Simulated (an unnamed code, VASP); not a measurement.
# AlCo: VASP beside the unnamed code, part 2 of 2

One calculation is typed for both programs; each brings its own data sets. How far apart do they land? The cell is taken from a series of runs on this material, whose earlier steps may have relaxed, scaled, displaced or heated it; both programs get it as it stands.

VASP 6.6.1 and the unnamed code.

So far: The starting structure; the unnamed code: zone-centre phonons, PBEsol.

## 3. VASP: zone-centre phonons, PBEsol

Level of this step: PBEsol, no spin polarisation; plane waves and PAW (Al, Co) (VASP).

The same cell, functional, mesh and smearing now go to VASP, with its own data sets.

Lines of VASP's logs that name or quote its potential files are left out.

Input file INCAR:

```
SYSTEM = AlCo
PREC = Accurate
ENCUT = 600
EDIFF = 1E-08
NELM = 120
ISMEAR = 1
SIGMA = 0.2
LREAL = .FALSE.
ALGO = Normal
GGA = PS
NBANDS = 12
LASPH = .TRUE.
LORBIT = 11
LWAVE = .FALSE.
LCHARG = .FALSE.
ISIF = 2
IBRION = 8
GGA_COMPAT = .FALSE.
KPAR = 2
```

Input file POSCAR:

```
AlCo
1.0
    2.8504310179      0.0000000000      0.0000000000
    0.0000000000      2.8504310179      0.0000000000
    0.0000000000      0.0000000000      2.7999071370
Al Co
1 1
Direct
    0.0000000000      0.0000000000      0.0000000000
    0.5000000000      0.5000000000      0.5000000000
```

Input file KPOINTS:

```
Automatic mesh
0
Gamma
16 16 16
0 0 0
```

Potentials, in the order of the species: Al and Co (PBE family, release 64).

Run with:

```
> mpirun -np 2 vasp_std
```

Numbers of over 12 decimals in the logs are rounded to 6 here.

The log of the run:

```text
[banner, memory and clock lines left out]
running    2 mpi-ranks, on    1 nodes
 distrk:  each k-point on    1 cores,    2 groups
 distr:  one band on    1 cores,    1 groups

 POSCAR found type information on POSCAR AlCo
 POSCAR found :  2 types and       2 ions
|                                                                             |
|               ----> ADVICE to this user running VASP <----                  |
|                                                                             |
|     You enforced a specific xc type in the INCAR file but a different       |
|     [... a line on the potential file left out ...]
|     I HOPE YOU KNOW WHAT YOU ARE DOING!                                     |
|                                                                             |

 LDA part: xc-table for (Slater+PW92), standard interpolation
 POSCAR, INCAR and KPOINTS ok, starting setup
 FFT: planning ... GRIDC
 FFT: planning ... GRID_SOFT
 FFT: planning ... GRID
 WAVECAR not read
 entering main loop
       N       E                     dE             d eps       ncg     rms          rms(c)
DAV:   1     0.398916189256E+02    0.39892E+02   -0.58714E+03  9752   0.119E+03
DAV:   2    -0.132316034384E+02   -0.53123E+02   -0.49015E+02  9996   0.193E+02
DAV:   3    -0.149636078573E+02   -0.17320E+01   -0.17157E+01 11620   0.411E+01
DAV:   4    -0.149901045083E+02   -0.26497E-01   -0.26487E-01 11012   0.459E+00
DAV:   5    -0.149910081619E+02   -0.90365E-03   -0.90363E-03 11852   0.932E-01    0.135E+01
DAV:   6    -0.179793995845E+02   -0.29884E+01   -0.68847E+01 10808   0.113E+02    0.183E+01
DAV:   7    -0.131220026636E+02    0.48574E+01   -0.31949E+01 10896   0.719E+01    0.194E+00
DAV:   8    -0.130907429855E+02    0.31260E-01   -0.21098E-01 10596   0.372E+00    0.118E+00
DAV:   9    -0.130764154753E+02    0.14328E-01   -0.22262E-02 13008   0.188E+00    0.322E-01
DAV:  10    -0.130758764659E+02    0.53901E-03   -0.47572E-04 11120   0.175E-01    0.141E-01
DAV:  11    -0.130758549764E+02    0.21489E-04   -0.22898E-05 12212   0.423E-02    0.116E-02
DAV:  12    -0.130758542536E+02    0.72279E-06   -0.21720E-06 12892   0.157E-02    0.556E-03
DAV:  13    -0.130758541962E+02    0.57433E-07   -0.16201E-07 11752   0.331E-03    0.104E-03
DAV:  14    -0.130758542306E+02   -0.34418E-07   -0.40737E-09  6620   0.607E-04    0.335E-04
DAV:  15    -0.130758542399E+02   -0.92664E-08   -0.87519E-10  5560   0.316E-04
   1 F= -.13075854E+02 E0= -.13076155E+02  d E =0.901319E-03
 Linear response reoptimize wavefunctions to high precision
DAV:   1    -0.130758542415E+02   -0.15903E-08   -0.24775E-10  6240   0.138E-04
DAV:   2    -0.130758542415E+02   -0.17053E-11   -0.45521E-11  5444   0.759E-05
 Linear response DOF=           4
 Linear response progress:
  Degree of freedom:   1/  4
       N       E                     dE             d eps       ncg     rms          rms(c)
RMM:   1    -0.611831891805E-02   -0.61183E-02    0.20329E-03 39088   0.637E-01
RMM:   2    -0.581244933355E-02    0.30587E-03   -0.11384E-04 26175   0.228E-01    0.608E-02
RMM:   3    -0.579881211190E-02    0.13637E-04   -0.12136E-04 28336   0.847E-02    0.297E-02
RMM:   4    -0.587810742977E-02   -0.79295E-04   -0.45960E-05 28339   0.500E-02    0.602E-03
RMM:   5    -0.588444264471E-02   -0.63352E-05   -0.29020E-06 28979   0.125E-02    0.229E-03
RMM:   6    -0.588608261856E-02   -0.16400E-05   -0.18223E-07 26939   0.415E-03    0.135E-03
RMM:   7    -0.588619349835E-02   -0.11088E-06   -0.30506E-08 26216   0.237E-03    0.622E-04
RMM:   8    -0.588604902656E-02    0.14447E-06   -0.10460E-08 30838   0.696E-04    0.325E-04
RMM:   9    -0.588639194708E-02   -0.34292E-06   -0.10523E-09 31075   0.184E-04    0.115E-05
RMM:  10    -0.588635764238E-02    0.34305E-07    0.38146E-11 31355   0.540E-05    0.212E-05
RMM:  11    -0.588637540924E-02   -0.17767E-07   -0.40967E-11 30738   0.184E-05    0.401E-06
RMM:  12    -0.588637247715E-02    0.29321E-08   -0.39644E-11 31202   0.864E-06    0.598E-07
 first order change of Fermi-energy   0.77981E-04
 force on displaced ion       1 direction 1 :  -7.589   0.000   0.000
 Linear response progress:
  Degree of freedom:   2/  4
       N       E                     dE             d eps       ncg     rms          rms(c)
RMM:   1    -0.577954364752E-02   -0.57795E-02    0.86710E-04 21503   0.606E-01
RMM:   2    -0.550086164835E-02    0.27868E-03   -0.13302E-04 14675   0.213E-01    0.574E-02
RMM:   3    -0.549362329101E-02    0.72384E-05   -0.99637E-05 15733   0.771E-02    0.287E-02
RMM:   4    -0.556959006871E-02   -0.75967E-04   -0.40263E-05 15728   0.468E-02    0.575E-03
RMM:   5    -0.557587094810E-02   -0.62809E-05   -0.23474E-06 16072   0.116E-02    0.218E-03
RMM:   6    -0.557766359851E-02   -0.17927E-05   -0.11508E-07 15694   0.303E-03    0.894E-04
RMM:   7    -0.557764923606E-02    0.14362E-07   -0.22348E-08 14899   0.156E-03    0.571E-04
RMM:   8    -0.557752391265E-02    0.12532E-06   -0.43156E-09 17099   0.496E-04    0.295E-04
RMM:   9    -0.557784840883E-02   -0.32450E-06   -0.12870E-09 16950   0.139E-04    0.957E-06
RMM:  10    -0.557781870499E-02    0.29704E-07   -0.12612E-09 17301   0.494E-05    0.138E-05
RMM:  11    -0.557783489873E-02   -0.16194E-07   -0.57995E-10 16923   0.167E-05    0.379E-06
RMM:  12    -0.557783267174E-02    0.22270E-08   -0.22345E-10 17116   0.815E-06    0.359E-07
 first order change of Fermi-energy   0.96840E-04
 force on displaced ion       1 direction 3 :   0.000  -0.000  -7.567
 Linear response progress:
  Degree of freedom:   3/  4
       N       E                     dE             d eps       ncg     rms          rms(c)
RMM:   1    -0.167968555281E+00   -0.16797E+00   -0.10531E-01 26117   0.258E+00
RMM:   2    -0.167633303194E+00    0.33525E-03   -0.26134E-03 26215   0.533E-01    0.166E-01
RMM:   3    -0.167569503392E+00    0.63800E-04   -0.17386E-04 27483   0.110E-01    0.993E-02
RMM:   4    -0.167938590195E+00   -0.36909E-03   -0.21355E-04 29214   0.111E-01    0.727E-03
RMM:   5    -0.167905998224E+00    0.32592E-04   -0.51331E-06 30087   0.234E-02    0.525E-03
RMM:   6    -0.167893033954E+00    0.12964E-04   -0.37190E-07 27075   0.715E-03    0.400E-03
RMM:   7    -0.167857167612E+00    0.35866E-04   -0.11079E-07 25934   0.452E-03    0.183E-04
RMM:   8    -0.167854803533E+00    0.23641E-05   -0.18831E-08 31348   0.128E-03    0.914E-05
RMM:   9    -0.167854999426E+00   -0.19589E-06   -0.31684E-09 31649   0.301E-04    0.363E-05
RMM:  10    -0.167855053018E+00   -0.53592E-07   -0.14560E-09 32067   0.946E-05    0.782E-06
RMM:  11    -0.167855064327E+00   -0.11309E-07   -0.15673E-09 32602   0.412E-05    0.367E-06
RMM:  12    -0.167855036721E+00    0.27607E-07   -0.15103E-09 32176   0.279E-05    0.122E-06
RMM:  13    -0.167855040842E+00   -0.41215E-08   -0.15071E-09 30004   0.221E-05    0.501E-07
 first order change of Fermi-energy   0.13243E-02
 force on displaced ion       2 direction 1 :  -7.589   0.000   0.000
 Linear response progress:
  Degree of freedom:   4/  4
       N       E                     dE             d eps       ncg     rms          rms(c)
RMM:   1    -0.167311947922E+00   -0.16731E+00   -0.10415E-01 14531   0.259E+00
RMM:   2    -0.167144782038E+00    0.16717E-03   -0.26362E-03 14554   0.529E-01    0.168E-01
RMM:   3    -0.167039124238E+00    0.10566E-03   -0.17273E-04 15269   0.111E-01    0.100E-01
RMM:   4    -0.167376406297E+00   -0.33728E-03   -0.23785E-04 16103   0.117E-01    0.802E-03
RMM:   5    -0.167352394204E+00    0.24012E-04   -0.59274E-06 16506   0.261E-02    0.639E-03
RMM:   6    -0.167338583353E+00    0.13811E-04   -0.37324E-07 14907   0.712E-03    0.480E-03
RMM:   7    -0.167290129404E+00    0.48454E-04   -0.20908E-07 14980   0.538E-03    0.498E-04
RMM:   8    -0.167290086989E+00    0.42416E-07   -0.25224E-08 17091   0.134E-03    0.294E-04
RMM:   9    -0.167292583969E+00   -0.24970E-05   -0.79733E-09 16549   0.698E-04    0.921E-05
RMM:  10    -0.167291693362E+00    0.89061E-06   -0.21068E-09 17351   0.243E-04    0.222E-05
RMM:  11    -0.167291712714E+00   -0.19352E-07   -0.21980E-09 17747   0.699E-05    0.635E-06
RMM:  12    -0.167291778311E+00   -0.65598E-07   -0.19364E-09 17913   0.384E-05    0.188E-06
RMM:  13    -0.167291772760E+00    0.55516E-08   -0.19622E-09 17194   0.258E-05    0.941E-07
 first order change of Fermi-energy   0.25970E-02
 force on displaced ion       2 direction 3 :  -0.000   0.000  -7.561
 Linear response finished
```

OUTCAR, selected parts (step 3):

```text
ion  position               nearest neighbor table
   1  0.000  0.000  0.000-   2 2.45   2 2.45   2 2.45   2 2.45   2 2.45   2 2.45   2 2.45   2 2.45

  LATTYP: Found a simple tetragonal cell.
 ALAT       =     2.8504310179
 C/A-ratio  =     0.9822750031

 Subroutine GETGRP returns: Found 16 space group operations
 (whereof 16 operations were pure point group operations)

The static configuration has the point symmetry D_4h.

 Found    405 irreducible k-points:

   k-points           NKPTS =    405   k-points in BZ     NKDIM =    405   number of bands    NBANDS=     12

   dimension x,y,z NGX =    24 NGY =   24 NGZ =   24
   dimension x,y,z NGXF=    48 NGYF=   48 NGZF=   48

   ENCUT  =  600.0 eV  44.10 Ry    6.64 a.u.   5.69  5.69  5.59*2*pi/ulx,y,z

   NELECT =      12.0000    total number of electrons

 k-points in reciprocal lattice and weights: Automatic mesh
   0.00000000  0.00000000  0.00000000       0.000
   0.06250000  0.00000000  0.00000000       0.001
   0.12500000  0.00000000  0.00000000       0.001
   0.18750000  0.00000000  0.00000000       0.001
   0.25000000  0.00000000  0.00000000       0.001
   0.31250000  0.00000000  0.00000000       0.001
   0.37500000  0.00000000  0.00000000       0.001
   0.43750000  0.00000000  0.00000000       0.001
   0.50000000  0.00000000  0.00000000       0.000
[...]
0.50000000  0.43750000  0.50000000       0.001
   0.50000000  0.50000000  0.50000000       0.000

 average (electrostatic) potential at core
       1 -68.6926       2 -77.4078

  Total       -0.4562428     -0.4562428      0.0088851      0.0000000      0.0000000      0.0000000
  in kB      -32.1323062    -32.1323062      0.6257615      0.0000000      0.0000000      0.0000000
  external PRESSURE =     -21.2129503 kB  Pullay stress =       0.0000000 kB

  energy-cutoff  :      600.00
  volume of cell :       22.75
      direct lattice vectors                 reciprocal lattice vectors
     2.850431018  0.000000000  0.000000000     0.350824136  0.000000000  0.000000000
     0.000000000  2.850431018  0.000000000     0.000000000  0.350824136  0.000000000
     0.000000000  0.000000000  2.799907137     0.000000000  0.000000000  0.357154702

 POSITION                                       TOTAL-FORCE (eV/Angst)
 -----------------------------------------------------------------------------------
      0.00000      0.00000      0.00000         0.000000      0.000000      0.000000
      1.42522      1.42522      1.39995         0.000000      0.000000      0.000000
 -----------------------------------------------------------------------------------
    total drift:                                0.000000     -0.000000     -0.000000

 Eigenvectors and eigenvalues of the dynamical matrix
 ----------------------------------------------------

   1 f  =   10.010722 THz    62.899223 2PiTHz  333.921753 cm-1    41.401002 meV
             X         Y         Z           dx          dy          dz
      0.000000  0.000000  0.000000     0.828227   -0.000000    0.000000
      1.425216  1.425216  1.399954    -0.560393    0.000000   -0.000000

   2 f  =   10.010722 THz    62.899223 2PiTHz  333.921753 cm-1    41.401002 meV
             X         Y         Z           dx          dy          dz
      0.000000  0.000000  0.000000     0.000000    0.828227   -0.000000
      1.425216  1.425216  1.399954    -0.000000   -0.560393    0.000000

   3 f  =    9.995174 THz    62.801532 2PiTHz  333.403123 cm-1    41.336700 meV
             X         Y         Z           dx          dy          dz
      0.000000  0.000000  0.000000    -0.000000   -0.000000   -0.828332
      1.425216  1.425216  1.399954    -0.000000    0.000000    0.560237

   4 f/i=    0.000064 THz     0.000399 2PiTHz    0.002120 cm-1     0.000263 meV
             X         Y         Z           dx          dy          dz
      0.000000  0.000000  0.000000     0.297691   -0.474785   -0.000000
      1.425216  1.425216  1.399954     0.439968   -0.701703   -0.000000

   5 f/i=    0.000064 THz     0.000399 2PiTHz    0.002120 cm-1     0.000263 meV
             X         Y         Z           dx          dy          dz
      0.000000  0.000000  0.000000     0.474785    0.297691    0.000000
      1.425216  1.425216  1.399954     0.701703    0.439968    0.000000

   6 f/i=    0.001950 THz     0.012252 2PiTHz    0.065044 cm-1     0.008064 meV
             X         Y         Z           dx          dy          dz
      0.000000  0.000000  0.000000    -0.000000   -0.000000    0.560237
      1.425216  1.425216  1.399954    -0.000000   -0.000000    0.828332

 ELASTIC MODULI CONTR FROM IONIC RELAXATION (kBar)
 Direction    XX          YY          ZZ          XY          YZ          ZX
 --------------------------------------------------------------------------------
 XX           0.0000      0.0000      0.0000      0.0000      0.0000      0.0000
 YY           0.0000      0.0000      0.0000      0.0000      0.0000      0.0000
 ZZ           0.0000      0.0000      0.0000      0.0000      0.0000      0.0000
 XY           0.0000      0.0000      0.0000      0.0000      0.0000      0.0000
 YZ           0.0000      0.0000      0.0000      0.0000      0.0000      0.0000
 ZX           0.0000      0.0000      0.0000      0.0000      0.0000      0.0000
 --------------------------------------------------------------------------------
```

This run has no spin polarisation, so a moment on Co, if there is one, isn't seen.

## 4. Comparison

Known differences besides the potentials themselves: the data sets hold 20 valence electrons in the unnamed code (on its PAW soft_1 files) and 12 in VASP; the cutoff is 420 eV in the unnamed code and 600 eV in VASP; the unnamed code makes its cores anew for this functional, VASP keeps those of its PBE data sets. Total energies have different zeros and are not compared.

Compared:

```
                  quantity  unnamed  VASP  difference
     optical mode 1 (cm⁻¹)   332.3  333.4     -0.34 %
optical mode 2 to 3 (cm⁻¹)   332.6  333.9     -0.39 %
```

Modes are paired by rising frequency, not by their patterns, so a pair may set unlike modes beside each other; they are those without the splitting of longitudinal modes.

## 5. Summary of results

```yaml
r_m_s_difference_of_the_optical_zone_centre_modes_each_program_s_sorted_by_frequency_zone_centre_phonons_pbesol: 1.3 cm⁻¹
```

What this shows: The r.m.s. difference of the optical zone-centre modes, each program's sorted by frequency is 1.3 cm⁻¹ (zone-centre phonons, PBEsol). The data sets hold unlike numbers of valence electrons (20 in the unnamed code and 12 in VASP), so part of the differences may come from the potentials. Such differences can come from data sets, numerical settings and the points named under the comparisons, not from the functional's error against experiment.

[Lines on the potential files, build, host, timing and source positions are cut from VASP's logs without a mark.]

[Logs are printed without paths, hosts, clocks, repeated set-up lines and the standing remarks that a program may print on its own settings, such as how far it seeks lower states.]

[Hosts, paths, dates, database ids (printed as entryN), source tags and the programs' standing remarks are cut or masked in the printed files.]

[VASP runs that did not converge can be left out without a line of their own.]
